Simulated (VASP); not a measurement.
# Si (P6_3/mmc) in VASP: further runs

Runs on Si. Level: PBE+D3(BJ). Tasks: single point, relaxation of cell and atoms.

Program: VASP 6.6.1. These are calculated values, not measurements. Logs are shortened: lines on timing, memory, paths and dates and some standing lists are left out, and cuts for length are marked.

### 1 The structure

Symmetry: P6_3/mmc, No. 194, hexagonal system. The conventional cell has a = 3.702 Å, b = 3.702 Å, c = 6.134 Å, α = 90.00°, β = 90.00°, γ = 120.00°. Si (site symmetry 3m) is surrounded by 4 Si at 2.27 to 2.29 Å.

This isn't the form of Si at room conditions, which is diamond.

### 2 Single point, PBE+D3(BJ)

File INCAR:

```
  ALGO = Normal
  EDIFF = 1E-7
  ENCUT = 520
  GGA = PE
  ISIF = 2
  ISMEAR = -1
  IVDW = 12
  LASPH = True
  LCHARG = True
  LELF = True
  LREAL = False
  LVHAR = True
  LWAVE = False
  NBANDS = 16
  NELM = 100
  PREC = Accurate
  SIGMA = 0.1
```

File KPOINTS:

```
k-points
0
Gamma
  8 8 4
```

File POSCAR:

```
Si
1.0
    3.7023388685      0.0000000000      0.0000000000
   -1.8511694342      3.2063195135      0.0000000000
    0.0000000000      0.0000000000      6.1337373494
Si
4
Direct
    0.3333333333      0.6666666667      0.0634468497
    0.6666666667      0.3333333333      0.5634468497
    0.3333333333      0.6666666667      0.4365531503
    0.6666666667      0.3333333333      0.9365531503
```

Potentials or basis: VASP PAW PBE potentials, release 64 (Si).

Command:

```console
cat potpaw_PBE.64/Si/POTCAR > POTCAR
mpirun -np 1 vasp_std > vasp.out
```

OUTCAR:

```text
EDIFF = 1E-7
   ENCUT = 520
   GGA = PE
   ISIF = 2
   ISMEAR = -1
   IVDW = 12
   LASPH = True
   LREAL = False
   NELM = 100
   PREC = Accurate
 IVDW          = 12

 ion  position               nearest neighbor table
   1  0.333  0.667  0.063-   4 2.27   4 2.27   4 2.27   3 2.29
   2  0.667  0.333  0.563-   3 2.27   3 2.27   3 2.27   4 2.29
   3  0.333  0.667  0.437-   2 2.27   2 2.27   2 2.27   1 2.29
   4  0.667  0.333  0.937-   1 2.27   1 2.27   1 2.27   2 2.29

  LATTYP: Found a hexagonal cell.
 ALAT       =     3.7023388685
 C/A-ratio  =     1.6567195946

  Lattice vectors:

 A1 = (   3.7023388685,   0.0000000000,   0.0000000000)
 A2 = (  -1.8511694342,   3.2063195135,   0.0000000000)
 A3 = (   0.0000000000,   0.0000000000,   6.1337373494)

Analysis of symmetry for initial positions (statically):
=====================================================================
 Subroutine PRICEL returns:
 Original cell was already a primitive cell.

 Routine SETGRP: Setting up the symmetry group for a
 hexagonal supercell.

 Subroutine GETGRP returns: Found 24 space group operations
 (whereof 12 operations were pure point group operations)
 out of a pool of 24 trial point group operations.

The static configuration has the point symmetry D_3d.
 The point group associated with its full space group is D_6h.

Analysis of symmetry for dynamics (positions and initial velocities):
=====================================================================
 Subroutine PRICEL returns:
 Original cell was already a primitive cell.

 Routine SETGRP: Setting up the symmetry group for a
 hexagonal supercell.

 Subroutine GETGRP returns: Found 24 space group operations
 (whereof 12 operations were pure point group operations)
 out of a pool of 24 trial point group operations.

The dynamic configuration has the point symmetry D_3d.
 The point group associated with its full space group is D_6h.

 Subroutine INISYM returns: Found 24 space group operations
 (whereof 12 operations are pure point group operations),
 and found     1 'primitive' translations

----------------------------------------------------------------------------------------

                                     Primitive cell

  volume of cell :      72.8129

  direct lattice vectors                    reciprocal lattice vectors
     3.702338869  0.000000000  0.000000000     0.270099533  0.155942038  0.000000000
    -1.851169434  3.206319513  0.000000000     0.000000000  0.311884076  0.000000000
     0.000000000  0.000000000  6.133737349     0.000000000  0.000000000  0.163032739

  length of vectors
     3.702338869  3.702338868  6.133737349     0.311884076  0.311884076  0.163032739

  position of ions in fractional coordinates (direct lattice)
     0.333333333  0.666666667  0.063446850
     0.666666667  0.333333333  0.563446850
     0.333333333  0.666666667  0.436553150
     0.666666667  0.333333333  0.936553150

  ion indices of the primitive-cell ions
   primitive index   ion index
                 1           1
                 2           2
                 3           3
                 4           4

----------------------------------------------------------------------------------------

 KPOINTS: k-points

Automatic generation of k-mesh.
 Grid dimensions read from file:
 generate k-points for:    8    8    4

 Generating k-lattice:

  Cartesian coordinates                     Fractional coordinates (reciprocal lattice)
     0.033762442  0.019492755  0.000000000     0.125000000  0.000000000  0.000000000
     0.000000000  0.038985510  0.000000000     0.000000000  0.125000000  0.000000000
     0.000000000  0.000000000  0.040758185     0.000000000  0.000000000  0.250000000

  Length of vectors
     0.038985510  0.038985510  0.040758185

  Shift w.r.t. Gamma in fractional coordinates (k-lattice)
     0.000000000  0.000000000  0.000000000

 Subroutine IBZKPT returns following result:
 ===========================================

 Found     30 irreducible k-points:

 Following reciprocal coordinates:
            Coordinates               Weight
  0.000000  0.000000  0.000000      1.000000
  0.125000  0.000000  0.000000      6.000000
  0.250000  0.000000  0.000000      6.000000
  0.375000  0.000000  0.000000      6.000000
  0.500000  0.000000  0.000000      3.000000
  0.125000  0.125000  0.000000      6.000000
[... 16 lines left out ...]
  0.250000  0.000000  0.500000      6.000000
  0.375000  0.000000  0.500000      6.000000
 [... further k-points ...]
   k-points           NKPTS =     30   k-points in BZ     NKDIM =     30   number of bands    NBANDS=     16
   number of dos      NEDOS =    301   number of ions     NIONS =      4
   total plane-waves  NPLWV =  37632
   dimension x,y,z NGX =    28 NGY =   28 NGZ =   48
   dimension x,y,z NGXF=    56 NGYF=   56 NGZF=   96
   ions per type =               4
   NGX,Y,Z   is equivalent  to a cutoff of  12.57, 12.57, 13.01 a.u.
   NGXF,Y,Z  is equivalent  to a cutoff of  25.15, 25.15, 26.02 a.u.
 SYSTEM =  unknown system
   PREC   = accura    normal or accurate (medium, high low for compatibility)
   ISTART =      0    job   : 0-new  1-cont  2-samecut
   ICHARG =      2    charge: 1-file 2-atom 10-const
   ISPIN  =      1    spin polarized calculation?
   LNONCOLLINEAR =      F non collinear calculations
   LSORBIT =      F    spin-orbit coupling
   LASPH  =      T    aspherical Exc in radial PAW
   ENCUT  =  520.0 eV  38.22 Ry    6.18 a.u.   6.88  6.88 11.40*2*pi/ulx,y,z
   NELM   =    100;   NELMIN=  2; NELMDL= -5     # of ELM steps
   EDIFF  = 0.1E-06   stopping-criterion for ELM
   LREAL  =      F    real-space projection
   EDIFFG = 0.1E-05   stopping-criterion for IOM
   NSW    =      0    number of steps for IOM
   IBRION =     -1    ionic relax: 0-MD 1-quasi-New 2-CG
   NFREE  =      0    steps in history (QN), initial steepest desc. (CG)
   ISIF   =      2    stress and relaxation
   ISYM   =      2    0-nonsym 1-usesym 2-fastsym
   POTIM  = 0.5000    time-step for ionic-motion
   TEBEG  =    0.0;   TEEND  =   0.0 temperature during run
   PSTRESS=    0.0 pullay stress
   NELECT =      16.0000    total number of electrons
   NUPDOWN=      -1.0000    fix difference up-down
   EMIN   =  10.00;   EMAX   =-10.00  energy-range for DOS
   EFERMI =   0.00;   METHOD = LEGACY
   ISMEAR =    -1;   SIGMA  =   0.10  broadening in eV -4-tet -1-fermi 0-gaus
   EFERMI_NEDOS =   21; number of points for ismear=-14 and -15
   IALGO  =     38    algorithm
   IMIX   =      4    mixing-type and parameters
     AMIX     =   0.40;   BMIX     =  1.00
     AMIX_MAG =   1.60;   BMIX_MAG =  1.00
  volume/ion in A,a.u.               =      18.20       122.84
  Fermi-wavevector in a.u.,A,eV,Ry     =   0.987898  1.866857 13.278504  0.975942
  Thomas-Fermi vector in A             =   2.119385
   LORBIT       =      0    0 simple, 1 ext, 2 COOP (PROOUT), +10 PAW based schemes
   GGA     = PE    functional components
   LHFCALC =     F    Hartree Fock is set to
   AEXX    =    0.0000 exact exchange contribution
   IVDW    =    12    specifies the selected vdW correction
   LEPSILON=     F    determine dielectric tensor
   LRPA    =     F    only Hartree local field effects (RPA)
 non-spin polarized calculation
  energy-cutoff  :      520.00
  volume of cell :       72.81
 maximum number of plane-waves:      1988
 NGX is ok and might be reduce to    28
   NGX = 13   NGY = 13   NGZ = 23

 number of electron      16.0000001 magnetization

 Free energy of the ion-electron system (eV)
  ---------------------------------------------------
  ext. energy  EPLUGINS =         0.00000000
  ---------------------------------------------------
  free energy    TOTEN  =       -21.32523488 eV

  energy without entropy =      -21.32038854  energy(sigma->0) =      -21.32281171

 E-fermi :   7.1883     XC(G=0):  -9.7835

 val. band max:        7.1553063635   @ k =   0.0000   0.0000   0.0000
 cond. band min:       7.3308841827   @ k =   0.5000   0.0000   0.0000
 fundamental gap:      0.1755778192
 Fermi energy:         7.1883148036

 k-point     1 :       0.0000    0.0000    0.0000
  band No.  band energies     occupation
      1      -5.8259      2.00000
      2      -3.2868      2.00000
      3      -0.6563      2.00000
      4       5.4803      2.00000
      5       5.4803      2.00000
      6       6.6863      1.98688
[... 8 lines left out ...]
     15      11.8526      0.00000
     16      12.9539      0.00000

 k-point     2 :       0.1250    0.0000    0.0000
  band No.  band energies     occupation
      1      -5.6280      2.00000
      2      -3.0859      2.00000
      3      -0.5328      2.00000
      4       4.1200      2.00000
      5       5.0886      2.00000
      6       5.9607      1.99999
[... 8 lines left out ...]
     15      12.1305      0.00000
     16      12.6825      0.00000

 k-point     3 :       0.2500    0.0000    0.0000
  band No.  band energies     occupation
      1      -5.0458      2.00000
      2      -2.4928      2.00000
      3      -0.3263      2.00000
      4       2.2681      2.00000
      5       3.9150      2.00000
      6       4.4276      2.00000
[... 8 lines left out ...]
     15      13.1182      0.00000
     16      13.8904      0.00000

 k-point     4 :       0.3750    0.0000    0.0000
  band No.  band energies     occupation
      1      -4.1417      2.00000
      2      -1.5607      2.00000
      3      -0.9196      2.00000
      4       1.6690      2.00000
      5       1.9906      2.00000
      6       3.9495      2.00000
[... 8 lines left out ...]
     15      14.5842      0.00000
     16      14.9306      0.00000
[... 324 lines left out ...]
 k-point    22 :       0.1250    0.0000    0.5000
  band No.  band energies     occupation
      1      -4.7715      2.00000
      2      -4.7715      2.00000
      3       2.6477      2.00000
      4       2.6477      2.00000
      5       4.9247      2.00000
      6       4.9247      2.00000
[... 8 lines left out ...]
     15      13.4580      0.00000
     16      13.4580      0.00000

 k-point    23 :       0.2500    0.0000    0.5000
  band No.  band energies     occupation
      1      -4.1959      2.00000
      2      -4.1959      2.00000
      3       2.0270      2.00000
      4       2.0270      2.00000
      5       3.8869      2.00000
      6       3.8869      2.00000
[... 8 lines left out ...]
     15      13.6704      0.00000
     16      13.6704      0.00000

 k-point    24 :       0.3750    0.0000    0.5000
  band No.  band energies     occupation
      1      -3.3147      2.00000
      2      -3.3147      2.00000
      3       0.4000      2.00000
      4       0.4000      2.00000
      5       4.1823      2.00000
      6       4.1823      2.00000
[... 8 lines left out ...]
     15      15.3113      0.00000
     16      15.3113      0.00000

 [... further k-points ...]

------------------------ aborting loop because EDIFF is reached ----------------------------------------

 Edisp (eV)   -1.38116

 E8    (eV) :    -0.5728

  FORCE on cell =-STRESS in cart. coord.  units (eV):
  Direction    XX          YY          ZZ          XY          YZ          ZX
  --------------------------------------------------------------------------------------
  -------------------------------------------------------------------------------------
  Total       4.50373     4.50373     4.50033     0.00000    -0.00000     0.00000
  in kB      99.10027    99.10027    99.02540     0.00000    -0.00000     0.00000
  external pressure =       99.08 kB  Pullay stress =        0.00 kB

 VOLUME and BASIS-vectors are now :
 -----------------------------------------------------------------------------
  energy-cutoff  :      520.00
  volume of cell :       72.81
      direct lattice vectors                 reciprocal lattice vectors
     3.702338869  0.000000000  0.000000000     0.270099533  0.155942038  0.000000000
    -1.851169434  3.206319513  0.000000000     0.000000000  0.311884076  0.000000000
     0.000000000  0.000000000  6.133737349     0.000000000  0.000000000  0.163032739

 POSITION                                       TOTAL-FORCE (eV/Angst)
 -----------------------------------------------------------------------------------
     -0.00000      2.13755      0.38917         0.000000      0.000000     -0.001029
      1.85117      1.06877      3.45603        -0.000000      0.000000     -0.001029
     -0.00000      2.13755      2.67770        -0.000000     -0.000000      0.001029
      1.85117      1.06877      5.74457        -0.000000     -0.000000      0.001029
 -----------------------------------------------------------------------------------
    total drift:                               -0.000000      0.000000     -0.000000

  FREE ENERGIE OF THE ION-ELECTRON SYSTEM (eV)
  ---------------------------------------------------
  free  energy   TOTEN  =       -22.7063979964 eV

  energy  without entropy=      -22.7015516549  energy(sigma->0) =      -22.70397483
```

It took 57 s on 1 thread of AMD EPYC 7R13, shared host; peak memory 0.16 GiB.

What came out:

```yaml
Free_energy: -22.7064 eV
Pressure: 9.9 GPa
Band_gap_on_the_k_mesh: 0.18 eV, indirect (least direct gap 1.31 eV)
Dispersion_energy_per_atom: -0.345 eV
```

A k mesh can miss the band edges. PBE gaps usually lie below the measured ones, often by a third to a half.

### 3 Single point, PBE+D3(BJ)

This run uses another cell than the first one, of 19.90 Å³/atom, 1.093 times its volume.

File INCAR:

```
SYSTEM = Si
ALGO = Normal
EDIFF = 1E-7
ENCUT = 520
GGA = PE
ISIF = 2
ISMEAR = -1
IVDW = 12
LASPH = .True.
LCHARG = .False.
LREAL = .False.
LWAVE = .False.
NBANDS = 16
NELM = 60
PREC = Accurate
SIGMA = 0.1
```

File KPOINTS:

```
k-points
0
Gamma
  8 8 4
  0 0 0
```

File POSCAR:

```
Si
1.0
    3.8166600485      0.0000000000      0.0000000000
   -1.9083300243      3.3053245597      0.0000000000
    0.0000000000      0.0000000000      6.3096580064
Si
4
Direct
    0.3333333333      0.6666666667      0.0630419129
    0.6666666667      0.3333333333      0.5630419129
    0.3333333333      0.6666666667      0.4369580871
    0.6666666667      0.3333333333      0.9369580871
```

Potentials or basis: VASP PAW PBE potentials, release 64 (Si).

Command:

```console
cat potpaw_PBE.64/Si/POTCAR > POTCAR
mpirun -np 1 vasp_std > vasp.out
```

Wall time 61 s (1 thread of AMD EPYC 7R13, shared host); peak memory 0.17 GiB.

Results (log left out):

```
Free energy                : -22.8987 eV
Pressure                   : -0.1 GPa
Band gap on the k mesh     : 0.39 eV, indirect (least direct gap 1.06 eV)
Dispersion energy per atom : -0.315 eV
```

Levels at points of the mesh, in eV from the valence-band top:
| k point | band 5 | band 6 | band 7 | band 8 | band 9 | band 10 | band 11 | band 12 |
| --- | --- | --- | --- | --- | --- | --- | --- | --- |
| (0.00, 0.00, 0.00) | -1.53 | -0.36 | 0.00 | 0.00 | 1.06 | 2.00 | 2.00 | 2.36 |
| (0.50, 0.00, 0.00) | -4.71 | -3.09 | -3.03 | -1.45 | 0.39 | 2.36 | 2.98 | 3.10 |
| (0.00, 0.00, 0.50) | -0.94 | -0.94 | -0.94 | -0.94 | 1.84 | 1.84 | 2.98 | 2.98 |
| (0.50, 0.00, 0.50) | -2.48 | -2.48 | -2.44 | -2.44 | 0.92 | 0.92 | 1.64 | 1.64 |

A k mesh can miss the band edges. As with any semilocal functional, this PBE gap is likely too small.

### 4 Relaxation of cell and atoms, PBE+D3(BJ)

This run uses another cell than the first one, of 20.13 Å³/atom, 1.106 times its volume.

File INCAR:

```
SYSTEM = Si
PREC     = Accurate       ! precision mode
ENCUT    = 600            ! plane-wave cutoff, eV
EDIFF    = 1E-7           ! SCF threshold, eV
ISMEAR   = -1             ! smearing method
SIGMA    = 0.1            ! smearing width, eV
LREAL    = .FALSE.        ! projectors in reciprocal space
LASPH    = .TRUE.         ! aspherical terms in the spheres
NELM     = 60             ! most SCF steps
ALGO     = Normal         ! electronic algorithm
ISIF     = 3              ! what is computed and relaxed
LWAVE    = .FALSE.        ! write WAVECAR
LCHARG   = .FALSE.        ! write CHGCAR
GGA      = PE             ! functional
IVDW     = 12             ! dispersion correction
IBRION   = 2              ! ionic algorithm
NSW      = 80             ! ionic steps
EDIFFG   = -0.01          ! ionic threshold
```

File KPOINTS:

```
regular mesh
0
G
  8 8 4
  0 0 0
```

File POSCAR:

```
Si
1.0
    3.8313174600      0.0000000000      0.0000000000
   -1.9156587300      3.3180182500      0.0000000000
    0.0000000000      0.0000000000      6.3326220000
Si
4
Direct
    0.3333333301      0.6666666707      0.0630095006
    0.6666666699      0.3333333293      0.5630095006
    0.3333333301      0.6666666707      0.4369904994
    0.6666666699      0.3333333293      0.9369904994
```

Command:

```console
cat potpaw_PBE.64/Si/POTCAR > POTCAR
mpirun -np 1 vasp_std > vasp.out
```

Wall time 2.1 min (1 thread of AMD EPYC 7R13, shared host); peak memory 0.2 GiB.

Results (log left out):

| Item | Value |
| --- | --- |
| Free energy | -22.8990 eV |
| Relaxed volume | 19.88 Å³/atom |
| Relaxed cell | a = 3.816 Å, b = 3.816 Å, c = 6.307 Å, α = 90.00°, β = 90.00°, γ = 120.00° |
| Space group after relaxing (to 0.05 Å) | P6_3/mmc (No. 194) |
| Energy gained by relaxing | 0.8 meV/atom |
| Ionic steps | 3 |
| Pressure after relaxing | 0.0 GPa |
| Largest force after relaxing | 0.005 eV/Å |
| Band gap on the k mesh | 0.39 eV, indirect (least direct gap 1.07 eV) |
| Dispersion energy per atom | -0.316 eV |

Forces in eV/Å, atoms in the order of the input:
```
Si   0.000  0.000  0.005
Si   0.000  0.000  0.005
Si   0.000  0.000 -0.005
Si   0.000  0.000 -0.005
```

Step by step:
```tsv
step	energy change (eV)	largest force (eV/Å)	pressure (GPa)	volume (Å³)
1	0.0000	0.0021	-1.07	80.50
2	-0.0020	0.0096	0.71	78.94
3	-0.0033	0.0050	0.01	79.54
```

Final structure:
```
CELL_PARAMETERS angstrom
3.81588 0.00000 0.00000
-1.90794 3.30465 0.00000
0.00000 0.00000 6.30723
ATOMIC_POSITIONS crystal
Si 0.33333 0.66667 0.06300
Si 0.66667 0.33333 0.56300
Si 0.33333 0.66667 0.43700
Si 0.66667 0.33333 0.93700
```

Levels at points of the mesh, in eV from the valence-band top:
| k point | band 4 | band 5 | band 6 | band 7 | band 8 | band 9 | band 10 | band 11 | band 12 |
| --- | --- | --- | --- | --- | --- | --- | --- | --- | --- |
| (0.00, 0.00, 0.00) | -1.54 | -1.54 | -0.36 | 0.00 | 0.00 | 1.07 | 2.00 | 2.00 | 2.36 |
| (0.50, 0.00, 0.00) | -6.01 | -4.72 | -3.09 | -3.03 | -1.45 | 0.39 | 2.36 | 2.98 | 3.10 |
| (0.00, 0.00, 0.50) | -4.26 | -0.94 | -0.94 | -0.94 | -0.94 | 1.84 | 1.84 | 2.98 | 2.98 |
| (0.50, 0.00, 0.50) | -7.31 | -2.48 | -2.48 | -2.45 | -2.45 | 0.92 | 0.92 | 1.64 | 1.64 |

A k mesh can miss the band edges. A hybrid or GW would open this gap; PBE tends to underestimate it.

(Continued in part 2 of 2.)
